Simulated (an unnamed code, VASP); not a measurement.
**WO3: VASP beside the unnamed code**

Aim: how closely do two programs agree when they are given the same cell, functional and k mesh? The cell is taken from a series of runs on this material, whose earlier steps may have relaxed, scaled, displaced or heated it; both programs get it as it stands.

Program: the unnamed code. Level of theory: plane waves, with VASP 6.6.1 beside it; PBEsol. Results are calculated unless marked as measured.

### 1. Starting point

Symmetry: P4/nmm, No. 129, tetragonal system. Conventional cell: a = 5.303 Å, b = 5.303 Å, c = 3.935 Å, α = 90.00°, β = 90.00°, γ = 90.00°. Nearest to W lie 6 O at 1.73 to 2.21 Å. O has 2 W at 1.89 Å nearest. Nearest to O lie 2 W at 1.73 to 2.21 Å. Farther neighbours and most contacts between anions are not listed.

Coordinates:

```
W O
1.0
     5.30310    0.00000    0.00000
     0.00000    5.30310    0.00000
     0.00000    0.00000    3.93480
W O
2 6
Direct
  0.50000 0.00000 0.93360
  0.00000 0.50000 0.06640
  0.25000 0.75000 0.00000
  0.75000 0.75000 0.00000
  0.75000 0.25000 0.00000
  0.25000 0.25000 0.00000
  0.50000 0.00000 0.49400
  0.00000 0.50000 0.50600
```

### 2. VASP: relaxation of cell and atoms, PBEsol

The relaxed volume is the usual yardstick between codes: in a stiff, nearly cubic crystal its relative difference is about their pressure difference at one cell divided by the bulk modulus.

Lines of VASP's logs that name or quote its potential files are left out.

Contents of INCAR:

```
SYSTEM = WO3
PREC = Accurate
ENCUT = 600
EDIFF = 1E-07
NELM = 120
ISMEAR = 0
SIGMA = 0.02
LREAL = .FALSE.
ALGO = Normal
GGA = PS
NBANDS = 32
LASPH = .TRUE.
LORBIT = 11
LWAVE = .FALSE.
LCHARG = .FALSE.
ISIF = 3
IBRION = 2
NSW = 80
EDIFFG = -0.005
GGA_COMPAT = .FALSE.
NELMIN = 4
EFERMI = MIDGAP
KPAR = 2
```

Contents of POSCAR:

```
WO3
1.0
    5.3031000000      0.0000000000      0.0000000000
    0.0000000000      5.3031000000      0.0000000000
    0.0000000000      0.0000000000      3.9348000000
W O
2 6
Direct
    0.5000000000      0.0000000000      0.9335999288
    0.0000000000      0.5000000000      0.0664000712
    0.2500000000      0.7500000000      0.0000000000
    0.7500000000      0.7500000000      0.0000000000
    0.7500000000      0.2500000000      0.0000000000
    0.2500000000      0.2500000000      0.0000000000
    0.5000000000      0.0000000000      0.4939999492
    0.0000000000      0.5000000000      0.5060000508
```

Contents of KPOINTS:

```
Automatic mesh
0
Gamma
6 6 8
0 0 0
```

Potentials, in the order of the species: W and O (PBE family, release 64).

Run with:

```
$ mpirun -np 2 vasp_std
```

Numbers of over 12 decimals in the logs are rounded to 6 here.

The log of the run:

```text
[banner, memory and clock lines left out]
running    2 mpi-ranks, on    1 nodes
 distrk:  each k-point on    1 cores,    2 groups
 distr:  one band on    1 cores,    1 groups

 POSCAR found type information on POSCAR W O
 POSCAR found :  2 types and       8 ions
|                                                                             |
|               ----> ADVICE to this user running VASP <----                  |
|                                                                             |
|     You enforced a specific xc type in the INCAR file but a different       |
|     [... a line on the potential file left out ...]
|     I HOPE YOU KNOW WHAT YOU ARE DOING!                                     |
|                                                                             |

 LDA part: xc-table for (Slater+PW92), standard interpolation
 POSCAR, INCAR and KPOINTS ok, starting setup
 FFT: planning ... GRIDC
 FFT: planning ... GRID_SOFT
 FFT: planning ... GRID
 WAVECAR not read
 entering main loop
       N       E                     dE             d eps       ncg     rms          rms(c)
DAV:   1     0.348387886096E+03    0.34839E+03   -0.27124E+04  3200   0.156E+03
DAV:   2    -0.661562449948E+02   -0.41454E+03   -0.39852E+03  4464   0.383E+02
DAV:   3    -0.924838558596E+02   -0.26328E+02   -0.26103E+02  3976   0.968E+01
DAV:   4    -0.928507390405E+02   -0.36688E+00   -0.36648E+00  3792   0.131E+01
DAV:   5    -0.928581497584E+02   -0.74107E-02   -0.74066E-02  3952   0.170E+00    0.789E+01
DAV:   6    -0.768770181197E+02    0.15981E+02   -0.73435E+01  3872   0.480E+01    0.235E+01
DAV:   7    -0.762289633423E+02    0.64805E+00   -0.81544E+00  3744   0.191E+01    0.216E+01
DAV:   8    -0.759108723327E+02    0.31809E+00   -0.11330E+00  4328   0.789E+00    0.479E+00
DAV:   9    -0.758556509377E+02    0.55221E-01   -0.11390E-01  4040   0.276E+00    0.344E-01
DAV:  10    -0.758544867265E+02    0.11642E-02   -0.13857E-02  4080   0.700E-01    0.160E-01
DAV:  11    -0.758545035086E+02   -0.16782E-04   -0.18710E-03  3792   0.264E-01    0.947E-02
DAV:  12    -0.758545730172E+02   -0.69509E-04   -0.85175E-05  3968   0.664E-02    0.343E-02
DAV:  13    -0.758546104268E+02   -0.37410E-04   -0.29463E-05  3864   0.346E-02    0.235E-02
DAV:  14    -0.758546182129E+02   -0.77860E-05   -0.11975E-05  4240   0.199E-02    0.136E-02
DAV:  15    -0.758546179630E+02    0.24989E-06   -0.87892E-07  3848   0.797E-03    0.268E-03
DAV:  16    -0.758546179491E+02    0.13856E-07   -0.37389E-07  3640   0.395E-03
   1 F= -.75854618E+02 E0= -.75854618E+02  d E =-.758546E+02
[... from here on, the cycles between the ionic steps are left out ...]
   2 F= -.75401184E+02 E0= -.75401184E+02  d E =0.453434E+00
   7 F= -.75902660E+02 E0= -.75902660E+02  d E =-.419150E-02
   8 F= -.75906083E+02 E0= -.75906083E+02  d E =-.342310E-02
   9 F= -.75906939E+02 E0= -.75906939E+02  d E =-.427931E-02
  10 F= -.75906773E+02 E0= -.75906773E+02  d E =0.166170E-03
  11 F= -.75906984E+02 E0= -.75906984E+02  d E =-.444142E-04
  12 F= -.75907036E+02 E0= -.75907036E+02  d E =-.521695E-04
  13 F= -.75907073E+02 E0= -.75907073E+02  d E =-.895862E-04
  14 F= -.75907070E+02 E0= -.75907070E+02  d E =-.861287E-04
  15 F= -.75907085E+02 E0= -.75907085E+02  d E =-.100976E-03
 curvature:  -0.88 expect dE=-0.755E-04 dE for cont linesearch -0.353E-09
 trial: gam= 1.09748 g(F)=  0.204E-05 g(S)=  0.837E-04 ort =-0.198E-06 (trialstep = 0.529E+00)
 search vector abs. value=  0.203E-03
 bond charge predicted
       N       E                     dE             d eps       ncg     rms          rms(c)
DAV:   1    -0.759071910948E+02   -0.10646E-03   -0.70173E-03  3200   0.515E-01    0.865E-02
DAV:   2    -0.759071212834E+02    0.69811E-04   -0.32900E-04  3808   0.124E-01    0.855E-02
DAV:   3    -0.759071070115E+02    0.14272E-04   -0.20702E-05  3720   0.383E-02    0.347E-02
DAV:   4    -0.759071008288E+02    0.61827E-05   -0.12899E-05  3696   0.205E-02    0.603E-03
DAV:   5    -0.759071003882E+02    0.44058E-06   -0.10775E-06  4024   0.783E-03    0.332E-03
DAV:   6    -0.759071002343E+02    0.15394E-06   -0.13535E-07  2240   0.248E-03    0.202E-03
DAV:   7    -0.759071001054E+02    0.12891E-06   -0.96504E-08  1816   0.197E-03    0.459E-04
DAV:   8    -0.759071000997E+02    0.56548E-08   -0.11814E-08  1632   0.883E-04
  16 F= -.75907100E+02 E0= -.75907100E+02  d E =-.155035E-04
 trial-energy change:   -0.000016  1 .order   -0.000016   -0.000045    0.000012
 step:   0.4062(harm=  0.4150)  dis= 0.00056  next Energy=   -75.907102 (dE=-0.170E-04)
 reached required accuracy - stopping structural energy minimisation
```

Parts of OUTCAR (step 2):

```text
ion  position               nearest neighbor table
   1  0.500  0.000  0.934-   7 1.73   4 1.89   5 1.89   6 1.89   3 1.89   7 2.21
   2  0.000  0.500  0.066-   8 1.73   4 1.89   5 1.89   6 1.89   3 1.89   8 2.21
   3  0.250  0.750  0.000-   1 1.89   2 1.89
   4  0.750  0.750  0.000-   1 1.89   2 1.89
   5  0.750  0.250  0.000-   1 1.89   2 1.89
   6  0.250  0.250  0.000-   1 1.89   2 1.89
   7  0.500  0.000  0.494-   1 1.73   1 2.21
   8  0.000  0.500  0.506-   2 1.73   2 2.21

  LATTYP: Found a simple tetragonal cell.
 ALAT       =     5.3031000000
 C/A-ratio  =     0.7419811054

 Subroutine GETGRP returns: Found 16 space group operations
 (whereof  8 operations were pure point group operations)

The static configuration has the point symmetry D_2d.
 The point group associated with its full space group is D_4h.

 Found     50 irreducible k-points:

   k-points           NKPTS =     50   k-points in BZ     NKDIM =     50   number of bands    NBANDS=     32

   dimension x,y,z NGX =    42 NGY =   42 NGZ =   32
   dimension x,y,z NGXF=    84 NGYF=   84 NGZF=   64

   ENCUT  =  600.0 eV  44.10 Ry    6.64 a.u.  10.59 10.59  7.86*2*pi/ulx,y,z

   NELECT =      48.0000    total number of electrons

 k-points in reciprocal lattice and weights: Automatic mesh
   0.00000000  0.00000000  0.00000000       0.003
   0.16666667  0.00000000  0.00000000       0.014
   0.33333333  0.00000000  0.00000000       0.014
   0.50000000  0.00000000  0.00000000       0.007
   0.16666667  0.16666667  0.00000000       0.014
   0.33333333  0.16666667  0.00000000       0.028
   0.50000000  0.16666667  0.00000000       0.014
   0.33333333  0.33333333  0.00000000       0.014
   0.50000000  0.33333333  0.00000000       0.014
[...]
0.50000000  0.33333333  0.50000000       0.014
   0.50000000  0.50000000  0.50000000       0.003

 average (electrostatic) potential at core
       1 -45.8309       2 -45.8309       3 -73.7603       4 -73.7603       5 -73.7603
       6 -73.7603       7 -74.0234       8 -74.0234

 E-fermi :   0.7327

 k-point     1 :       0.0000    0.0000    0.0000
  band No.  band energies     occupation
    ...
     20      -0.8762      2.00000
     21      -0.6912      2.00000
     22      -0.6079      2.00000
     23      -0.6079      2.00000
     24       0.5050      2.00000
     25       0.9519      0.00000
     26       1.7389      0.00000
     27       1.7389      0.00000
     28       5.1765      0.00000
     29       5.1765      0.00000
    ...

 k-point     2 :       0.1667    0.0000    0.0000
  band No.  band energies     occupation
    ...
     20      -1.1577      2.00000
     21      -1.0006      2.00000
     22      -0.9228      2.00000
     23      -0.6562      2.00000
     24       0.3757      2.00000
     25       1.6336      0.00000
     26       2.0048      0.00000
     27       2.1005      0.00000
     28       4.9033      0.00000
     29       4.9508      0.00000
    ...

 k-point     3 :       0.3333    0.0000    0.0000
  band No.  band energies     occupation
    ...
     20      -1.3456      2.00000
     21      -1.2928      2.00000
     22      -1.2366      2.00000
     23      -0.5490      2.00000
     24       0.0737      2.00000
     25       2.6527      0.00000
     26       2.7266      0.00000
     27       2.8642      0.00000
     28       4.2887      0.00000
     29       4.4299      0.00000
    ...

  Total       -0.0233183     -0.0233183     -0.0318712      0.0000000      0.0000000      0.0000000
  in kB       -0.3350783     -0.3350783     -0.4579810      0.0000000      0.0000000      0.0000000
  external PRESSURE =      -0.3760459 kB  Pullay stress =       0.0000000 kB

  energy-cutoff  :      600.00
  volume of cell :      111.50
      direct lattice vectors                 reciprocal lattice vectors
     5.334336923  0.000000000 -0.000000000     0.187464724  0.000000000 -0.000000000
     0.000000000  5.334336923  0.000000000     0.000000000  0.187464724  0.000000000
     0.000000000  0.000000000  3.918322794     0.000000000  0.000000000  0.255211235

 POSITION                                       TOTAL-FORCE (eV/Angst)
 -----------------------------------------------------------------------------------
      2.66717      0.00000      3.67822         0.000000     -0.000000      0.001275
      0.00000      2.66717      0.24010        -0.000000     -0.000000     -0.001275
      1.33358      4.00075      0.00000         0.000000      0.000000      0.000000
      4.00075      4.00075      0.00000        -0.000000     -0.000000      0.000000
      4.00075      1.33358      0.00000        -0.000000     -0.000000      0.000000
      1.33358      1.33358      0.00000        -0.000000     -0.000000      0.000000
      2.66717      0.00000      1.91113        -0.000000     -0.000000     -0.002218
      0.00000      2.66717      2.00720         0.000000     -0.000000      0.002218
 -----------------------------------------------------------------------------------
    total drift:                               -0.000000      0.000000     -0.000000

  FREE ENERGIE OF THE ION-ELECTRON SYSTEM (eV)
  ---------------------------------------------------
  free  energy   TOTEN  =       -75.9071000997 eV

  energy  without entropy=      -75.9071000997  energy(sigma->0) =      -75.90710010

 reached required accuracy - stopping structural energy minimisation

 total charge
# of ion       s       p       d       tot
------------------------------------------
    1        0.717   1.114   4.200   6.031
    2        0.717   1.114   4.200   6.031
    3        1.560   3.495   0.000   5.055
    4        1.560   3.495   0.000   5.055
    5        1.560   3.495   0.000   5.055
    6        1.560   3.495   0.000   5.055
    7        1.568   3.457   0.000   5.025
    8        1.568   3.457   0.000   5.025
--------------------------------------------------
tot         10.810  23.121   8.399  42.331

[... 3 further parts left out ...]
```

CONTCAR:

```
WO3
   1.00000000000000
     5.3343369228847122    0.0000000000000000   -0.0000000000000000
     0.0000000000000000    5.3343369228847122    0.0000000000000000
     0.0000000000000000    0.0000000000000000    3.9183227944784718
  W               O
     2     6
Direct
     0.5000000000000000    0.0000000000000000    0.9387241981610197
     0.0000000000000000    0.5000000000000000    0.0612758018389804
     0.2500000000000000    0.7500000000000000    0.0000000000000000
     0.7500000000000000    0.7500000000000000    0.0000000000000000
     0.7500000000000000    0.2500000000000000    0.0000000000000000
     0.2500000000000000    0.2500000000000000    0.0000000000000000
     0.5000000000000000    0.0000000000000000    0.4877406812502417
     0.0000000000000000    0.5000000000000000    0.5122593187497584
```

The run keeps the 16 symmetry operations of its start, so it cannot find a distortion of lower symmetry.

(Part 1 of 2 ends here.)

[Lines on the potential files, build, host, timing and source positions are cut from VASP's logs without a mark.]

[Logs are printed without paths, hosts, clocks, repeated set-up lines and the standing remarks that a program may print on its own settings, such as how far it seeks lower states.]

[Hosts, paths, dates, database ids (printed as entryN), source tags and the programs' standing remarks are cut or masked in the printed files.]

[VASP runs that did not converge can be left out without a line of their own.]
